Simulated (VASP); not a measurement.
# YScO2 (R-3m) in VASP: a series of runs

The runs below take YScO2 through single point, with PBEsol+D3(BJ).

Everything below comes from runs of VASP 6.6.1. Logs are shortened: lines on timing, memory, paths and dates and some standing lists are left out, and cuts for length are marked.

## (1) The cell of the first run

The structure is trigonal, space group R-3m (No. 166). The conventional cell has a = 3.526 Å, b = 3.526 Å, c = 18.084 Å, α = 90.00°, β = 90.00°, γ = 120.00°. Y (site symmetry -3m) has 6 O at 2.28 Å within 3.0 Å. Within 2.6 Å of Sc (site symmetry -3m) lie 2 O at 1.99 Å. Within 2.6 Å of O (site symmetry 3m) lie 1 Sc at 1.99 Å and 3 Y at 2.28 Å.

## (2) Single point, PBEsol+D3(BJ)

File INCAR:

```
SYSTEM = YScO2
PREC = Accurate
ENCUT = 520
EDIFF = 1E-6
ISMEAR = 1
SIGMA = 0.1
LREAL = .FALSE.
LASPH = .TRUE.
NELM = 100
ALGO = Normal
ISIF = 2
LWAVE = .FALSE.
LCHARG = .FALSE.
GGA = PS
IVDW = 12
NBANDS = 25
```

File KPOINTS:

```
Automatic mesh
0
G
  8 8 8
  0 0 0
```

File POSCAR:

```
YScO2
1.0
    1.7628736525      1.0177953550      6.0278648677
   -1.7628736525      1.0177953550      6.0278648677
    0.0000000000     -2.0355907101      6.0278648677
Y Sc O
1 1 2
Direct
    0.5000000000      0.5000000000      0.5000000000
    0.0000000000      0.0000000000      0.0000000000
    0.1099790000      0.1099790000      0.1099790000
    0.8900210000      0.8900210000      0.8900210000
```

Potentials or basis: VASP PAW PBE potentials, release 64 (Y_sv, Sc_sv, O).

On the command line:

```console
cat potpaw_PBE.64/Y_sv/POTCAR potpaw_PBE.64/Sc_sv/POTCAR potpaw_PBE.64/O/POTCAR > POTCAR
mpirun -np 1 vasp_std > vasp.out
```

OUTCAR:

```text
SYSTEM = YScO2
   PREC = Accurate
   ENCUT = 520
   EDIFF = 1E-6
   ISMEAR = 1
   LREAL = .FALSE.
   LASPH = .TRUE.
   NELM = 100
   ISIF = 2
   GGA = PS
   IVDW = 12
 IVDW          = 12

 ion  position               nearest neighbor table
   1  0.500  0.500  0.500-   3 2.28   4 2.28   3 2.28   3 2.28   4 2.28   4 2.28   2 3.64   2 3.64
                             2 3.64   2 3.64   2 3.64   2 3.64
   2  0.000  0.000  0.000-   3 1.99   4 1.99   1 3.64   1 3.64   1 3.64   1 3.64   1 3.64   1 3.64

   3  0.110  0.110  0.110-   2 1.99   1 2.28   1 2.28   1 2.28
   4  0.890  0.890  0.890-   2 1.99   1 2.28   1 2.28   1 2.28

  LATTYP: Found a trigonal (rhomboedric) cell.
 ALAT       =     6.3622940645
 COS(alpha) =     0.8464517423

  Lattice vectors:

 A1 = (   1.7628736525,   1.0177953550,   6.0278648677)
 A2 = (  -1.7628736525,   1.0177953550,   6.0278648677)
 A3 = (   0.0000000000,  -2.0355907101,   6.0278648677)

Analysis of symmetry for initial positions (statically):
=====================================================================
 Subroutine PRICEL returns:
 Original cell was already a primitive cell.

 Routine SETGRP: Setting up the symmetry group for a
 trigonal (rhombohedral) supercell.

 Subroutine GETGRP returns: Found 12 space group operations
 (whereof 12 operations were pure point group operations)
 out of a pool of 12 trial point group operations.

The static configuration has the point symmetry D_3d.

Analysis of symmetry for dynamics (positions and initial velocities):
=====================================================================
 Subroutine PRICEL returns:
 Original cell was already a primitive cell.

 Routine SETGRP: Setting up the symmetry group for a
 trigonal (rhombohedral) supercell.

 Subroutine GETGRP returns: Found 12 space group operations
 (whereof 12 operations were pure point group operations)
 out of a pool of 12 trial point group operations.

The dynamic configuration has the point symmetry D_3d.

 Subroutine INISYM returns: Found 12 space group operations
 (whereof 12 operations are pure point group operations),
 and found     1 'primitive' translations

----------------------------------------------------------------------------------------

                                     Primitive cell

  volume of cell :      64.8928

  direct lattice vectors                    reciprocal lattice vectors
     1.762873652  1.017795355  6.027864868     0.283627814  0.163752630  0.055298740
    -1.762873652  1.017795355  6.027864868    -0.283627814  0.163752630  0.055298740
     0.000000000 -2.035590710  6.027864868     0.000000000 -0.327505261  0.055298740

  length of vectors
     6.362294064  6.362294064  6.362293958     0.332140951  0.332140951  0.332141004

  position of ions in fractional coordinates (direct lattice)
     0.500000000  0.500000000  0.500000000
     0.000000000  0.000000000  0.000000000
     0.109979000  0.109979000  0.109979000
     0.890021000  0.890021000  0.890021000

  ion indices of the primitive-cell ions
   primitive index   ion index
                 1           1
                 2           2
                 3           3
                 4           4

----------------------------------------------------------------------------------------

 KPOINTS: Automatic mesh

Automatic generation of k-mesh.
 Grid dimensions read from file:
 generate k-points for:    8    8    8

 Generating k-lattice:

  Cartesian coordinates                     Fractional coordinates (reciprocal lattice)
     0.035453477  0.020469079  0.006912343     0.125000000 -0.000000000  0.000000000
    -0.035453477  0.020469079  0.006912343    -0.000000000  0.125000000  0.000000000
     0.000000000 -0.040938158  0.006912343     0.000000000  0.000000000  0.125000000

  Length of vectors
     0.041517619  0.041517619  0.041517626

  Shift w.r.t. Gamma in fractional coordinates (k-lattice)
     0.000000000  0.000000000  0.000000000

 Subroutine IBZKPT returns following result:
 ===========================================

 Found     65 irreducible k-points:

 Following reciprocal coordinates:
            Coordinates               Weight
  0.000000  0.000000  0.000000      1.000000
  0.125000  0.000000  0.000000      6.000000
  0.250000  0.000000  0.000000      6.000000
  0.375000 -0.000000 -0.000000      6.000000
  0.500000  0.000000  0.000000      3.000000
  0.125000  0.125000  0.000000      6.000000
[... 16 lines left out ...]
  0.250000  0.125000  0.125000      6.000000
  0.375000  0.125000  0.125000      6.000000
 [... further k-points ...]
   k-points           NKPTS =     65   k-points in BZ     NKDIM =     65   number of bands    NBANDS=     25
   number of dos      NEDOS =    301   number of ions     NIONS =      4
   total plane-waves  NPLWV = 110592
   dimension x,y,z NGX =    48 NGY =   48 NGZ =   48
   dimension x,y,z NGXF=    96 NGYF=   96 NGZF=   96
   ions per type =               1   1   2
   NGX,Y,Z   is equivalent  to a cutoff of  12.54, 12.54, 12.54 a.u.
   NGXF,Y,Z  is equivalent  to a cutoff of  25.08, 25.08, 25.08 a.u.
 SYSTEM =  YScO2
   PREC   = accura    normal or accurate (medium, high low for compatibility)
   ISTART =      0    job   : 0-new  1-cont  2-samecut
   ICHARG =      2    charge: 1-file 2-atom 10-const
   ISPIN  =      1    spin polarized calculation?
   LNONCOLLINEAR =      F non collinear calculations
   LSORBIT =      F    spin-orbit coupling
   LASPH  =      T    aspherical Exc in radial PAW
   ENCUT  =  520.0 eV  38.22 Ry    6.18 a.u.  11.83 11.83 11.83*2*pi/ulx,y,z
   NELM   =    100;   NELMIN=  2; NELMDL= -5     # of ELM steps
   EDIFF  = 0.1E-05   stopping-criterion for ELM
   LREAL  =      F    real-space projection
   EDIFFG = 0.1E-04   stopping-criterion for IOM
   NSW    =      0    number of steps for IOM
   IBRION =     -1    ionic relax: 0-MD 1-quasi-New 2-CG
   NFREE  =      0    steps in history (QN), initial steepest desc. (CG)
   ISIF   =      2    stress and relaxation
   ISYM   =      2    0-nonsym 1-usesym 2-fastsym
   POTIM  = 0.5000    time-step for ionic-motion
   TEBEG  =    0.0;   TEEND  =   0.0 temperature during run
   PSTRESS=    0.0 pullay stress
   NELECT =      34.0000    total number of electrons
   NUPDOWN=      -1.0000    fix difference up-down
   EMIN   =  10.00;   EMAX   =-10.00  energy-range for DOS
   EFERMI =   0.00;   METHOD = LEGACY
   ISMEAR =     1;   SIGMA  =   0.10  broadening in eV -4-tet -1-fermi 0-gaus
   EFERMI_NEDOS =   21; number of points for ismear=-14 and -15
   IALGO  =     38    algorithm
   IMIX   =      4    mixing-type and parameters
     AMIX     =   0.40;   BMIX     =  1.00
     AMIX_MAG =   1.60;   BMIX_MAG =  1.00
  volume/ion in A,a.u.               =      16.22       109.48
  Fermi-wavevector in a.u.,A,eV,Ry     =   1.319782  2.494027 23.698976  1.741826
  Thomas-Fermi vector in A             =   2.449656
   LORBIT       =      0    0 simple, 1 ext, 2 COOP (PROOUT), +10 PAW based schemes
   GGA     = PS    functional components
   LHFCALC =     F    Hartree Fock is set to
   AEXX    =    0.0000 exact exchange contribution
   IVDW    =    12    specifies the selected vdW correction
   LEPSILON=     F    determine dielectric tensor
   LRPA    =     F    only Hartree local field effects (RPA)
 non-spin polarized calculation
 Methfessel and Paxton  Order N= 1 SIGMA  =   0.10
  energy-cutoff  :      520.00
  volume of cell :       64.89
 maximum number of plane-waves:      1810
   NGX = 23   NGY = 23   NGZ = 23

 number of electron      34.0000002 magnetization

 Free energy of the ion-electron system (eV)
  ---------------------------------------------------
  ext. energy  EPLUGINS =         0.00000000
  ---------------------------------------------------
  free energy    TOTEN  =       -35.82470659 eV

  energy without entropy =      -35.82473714  energy(sigma->0) =      -35.82471678

 E-fermi :   4.5520     XC(G=0): -10.4317

 val. band max:        4.5285486386   @ k =  -0.2500   0.5000   0.2500
 cond. band min:       4.5805110624   @ k =  -0.1250   0.5000   0.1250
 fundamental gap:      0.0519624238
 Fermi energy:         4.5520283856

 k-point     1 :       0.0000    0.0000    0.0000
  band No.  band energies     occupation
      1     -45.0846      2.00000
      2     -38.1466      2.00000
      3     -24.0094      2.00000
      4     -23.7824      2.00000
      5     -23.7824      2.00000
      6     -18.6756      2.00000
[... 17 lines left out ...]
     24       8.1266      0.00000
     25       8.4503      0.00000

 k-point     2 :       0.1250    0.0000    0.0000
  band No.  band energies     occupation
      1     -45.0824      2.00000
      2     -38.1352      2.00000
      3     -24.0045      2.00000
      4     -23.8035      2.00000
      5     -23.7875      2.00000
      6     -18.6268      2.00000
[... 17 lines left out ...]
     24       8.5658      0.00000
     25       8.8084      0.00000

 k-point     3 :       0.2500    0.0000    0.0000
  band No.  band energies     occupation
      1     -45.0770      2.00000
      2     -38.1076      2.00000
      3     -23.9925      2.00000
      4     -23.8538      2.00000
      5     -23.7996      2.00000
      6     -18.7830      2.00000
[... 17 lines left out ...]
     24       8.5989      0.00000
     25       9.3505      0.00000

 k-point     4 :       0.3750   -0.0000   -0.0000
  band No.  band energies     occupation
      1     -45.0717      2.00000
      2     -38.0797      2.00000
      3     -23.9805      2.00000
      4     -23.9036      2.00000
      5     -23.8117      2.00000
      6     -19.1866      2.00000
[... 17 lines left out ...]
     24       9.0220      0.00000
     25       9.6209      0.00000
[... 477 lines left out ...]
 k-point    22 :       0.1250    0.1250    0.1250
  band No.  band energies     occupation
      1     -45.0846      2.00000
      2     -38.1467      2.00000
      3     -24.0078      2.00000
      4     -23.7825      2.00000
      5     -23.7825      2.00000
      6     -18.6889      2.00000
[... 17 lines left out ...]
     24       7.9558      0.00000
     25       8.6233      0.00000

 k-point    23 :       0.2500    0.1250    0.1250
  band No.  band energies     occupation
      1     -45.0824      2.00000
      2     -38.1353      2.00000
      3     -24.0023      2.00000
      4     -23.8035      2.00000
      5     -23.7875      2.00000
      6     -18.6480      2.00000
[... 17 lines left out ...]
     24       8.2982      0.00000
     25       8.7406      0.00000

 k-point    24 :       0.3750    0.1250    0.1250
  band No.  band energies     occupation
      1     -45.0770      2.00000
      2     -38.1077      2.00000
      3     -23.9911      2.00000
      4     -23.8539      2.00000
      5     -23.7996      2.00000
      6     -18.7862      2.00000
[... 17 lines left out ...]
     24       8.5754      0.00000
     25       9.3010      0.00000

 [... further k-points ...]

------------------------ aborting loop because EDIFF is reached ----------------------------------------

 Edisp (eV)   -0.96992

 E8    (eV) :    -0.6669

  FORCE on cell =-STRESS in cart. coord.  units (eV):
  Direction    XX          YY          ZZ          XY          YZ          ZX
  --------------------------------------------------------------------------------------
  -------------------------------------------------------------------------------------
  Total      -0.67516    -0.67516    -0.17539     0.00000     0.00000     0.00000
  in kB     -16.66946   -16.66946    -4.33021     0.00000     0.00000     0.00000
  external pressure =      -12.56 kB  Pullay stress =        0.00 kB

 VOLUME and BASIS-vectors are now :
 -----------------------------------------------------------------------------
  energy-cutoff  :      520.00
  volume of cell :       64.89
      direct lattice vectors                 reciprocal lattice vectors
     1.762873652  1.017795355  6.027864868     0.283627814  0.163752630  0.055298740
    -1.762873652  1.017795355  6.027864868    -0.283627814  0.163752630  0.055298740
     0.000000000 -2.035590710  6.027864868     0.000000000 -0.327505261  0.055298740

 POSITION                                       TOTAL-FORCE (eV/Angst)
 -----------------------------------------------------------------------------------
      0.00000     -0.00000      9.04180        -0.000000      0.000000      0.000000
      0.00000      0.00000      0.00000         0.000000     -0.000000      0.000000
      0.00000     -0.00000      1.98882         0.000000     -0.000000      0.153970
      0.00000     -0.00000     16.09478         0.000000      0.000000     -0.153970
 -----------------------------------------------------------------------------------
    total drift:                               -0.000000     -0.000000     -0.000000

  FREE ENERGIE OF THE ION-ELECTRON SYSTEM (eV)
  ---------------------------------------------------
  free  energy   TOTEN  =       -36.7946284432 eV

  energy  without entropy=      -36.7946589943  energy(sigma->0) =      -36.79463863
```

It took 4 min on 1 thread of AMD EPYC 9R45 (Zen 5), shared host; peak memory 0.38 GiB.

What came out:

```yaml
Free_energy: -36.7946 eV
Pressure: -1.3 GPa
Largest_force: 0.154 eV/Å
Band_gap_on_the_k_mesh: zero (bands 17 and 18 overlap by 0.05 eV)
Dispersion_energy_per_atom: -0.242 eV
```

Forces on the atoms (eV/Å):
```
Y    0.000  0.000  0.000
Sc   0.000  0.000  0.000
O    0.000  0.000  0.154
O    0.000  0.000 -0.154
```

Stress tensor (GPa, compression positive):
```
-1.67  0.00  0.00
 0.00 -1.67  0.00
 0.00  0.00 -0.43
```

Levels at points of the mesh, in eV from the Fermi level:
```
           k point  band 13  band 14  band 15  band 16  band 17  band 18  band 19  band 20  band 21  band 22
(0.00, 0.00, 0.00)    -6.04    -4.06    -3.86    -3.86    -3.16     1.13     1.13     2.39     2.39     3.45
(0.50, 0.00, 0.00)    -5.23    -4.88    -4.54    -4.48    -0.78     0.74     1.81     2.24     2.74     2.93
(0.50, 0.50, 0.00)    -5.45    -4.91    -4.26    -4.00    -1.08     1.13     1.50     2.52     2.64     2.92
(0.50, 0.50, 0.50)    -5.77    -5.43    -4.15    -4.15    -2.78     1.28     1.28     1.36     2.91     2.91
```

Caveat: three body term missing; the PAW data sets were made with another functional, which shifts forces and pressure a little.

## (3) Single point, PBEsol+D3(BJ)

This run uses another cell than the first one, of 16.74 Å³/atom.

File INCAR:

```
SYSTEM = YScO2
ALGO = Normal
EDIFF = 1E-6
ENCUT = 520
GGA = PS
ISIF = 2
ISMEAR = 1
IVDW = 12
LASPH = .True.
LCHARG = .True.
LELF = .True.
LREAL = .False.
LVHAR = .True.
LWAVE = .False.
NBANDS = 25
NELM = 60
PREC = Accurate
SIGMA = 0.1
```

File KPOINTS:

```
k-points
0
Gamma
  8 8 8
  0 0 0
```

File POSCAR:

```
YScO2
1.0
    1.7812382414      1.0283981530      6.0906596459
   -1.7812382414      1.0283981530      6.0906596459
    0.0000000000     -2.0567963061      6.0906596459
Y Sc O
1 1 2
Direct
    0.5000000000      0.5000000000      0.5000000000
    0.0000000000      0.0000000000      0.0000000000
    0.1099790000      0.1099790000      0.1099790000
    0.8900210000      0.8900210000      0.8900210000
```

Potentials or basis: VASP PAW PBE potentials, release 64 (Y_sv, Sc_sv, O).

On the command line:

```console
cat potpaw_PBE.64/Y_sv/POTCAR potpaw_PBE.64/Sc_sv/POTCAR potpaw_PBE.64/O/POTCAR > POTCAR
mpirun -np 1 vasp_std > vasp.out
```

It took 3.8 min on 1 thread of AMD EPYC 9R45 (Zen 5), shared host; peak memory 0.38 GiB.

Results (log left out):

- Free energy: -36.7559 eV
- Pressure: -5.0 GPa
- Largest force: 0.107 eV/Å
- Band gap on the k mesh: zero (bands 17 and 18 overlap by 0.07 eV)
- Dispersion energy per atom: -0.235 eV

Forces in eV/Å, atoms in the order of the input:
```
Y    0.000  0.000  0.000
Sc   0.000  0.000  0.000
O    0.000  0.000  0.107
O    0.000  0.000 -0.107
```

Stress tensor (GPa, compression positive):
```
-4.88  0.00  0.00
 0.00 -4.88  0.00
 0.00  0.00 -5.13
```

Levels at points of the mesh, in eV from the Fermi level:
```
           k point  band 15  band 16  band 17  band 18  band 19  band 20
(0.00, 0.00, 0.00)    -3.79    -3.79    -3.10     1.09     1.09     2.32
(0.50, 0.00, 0.00)    -4.47    -4.41    -0.76     0.72     1.76     2.19
(0.50, 0.50, 0.00)    -4.21    -3.96    -1.04     1.11     1.45     2.44
(0.50, 0.50, 0.50)    -4.07    -4.07    -2.72     1.23     1.23     1.28
```

Caveat: three body term missing; the cell stands under tension; the PAW data sets were made with another functional, which shifts forces and pressure a little.
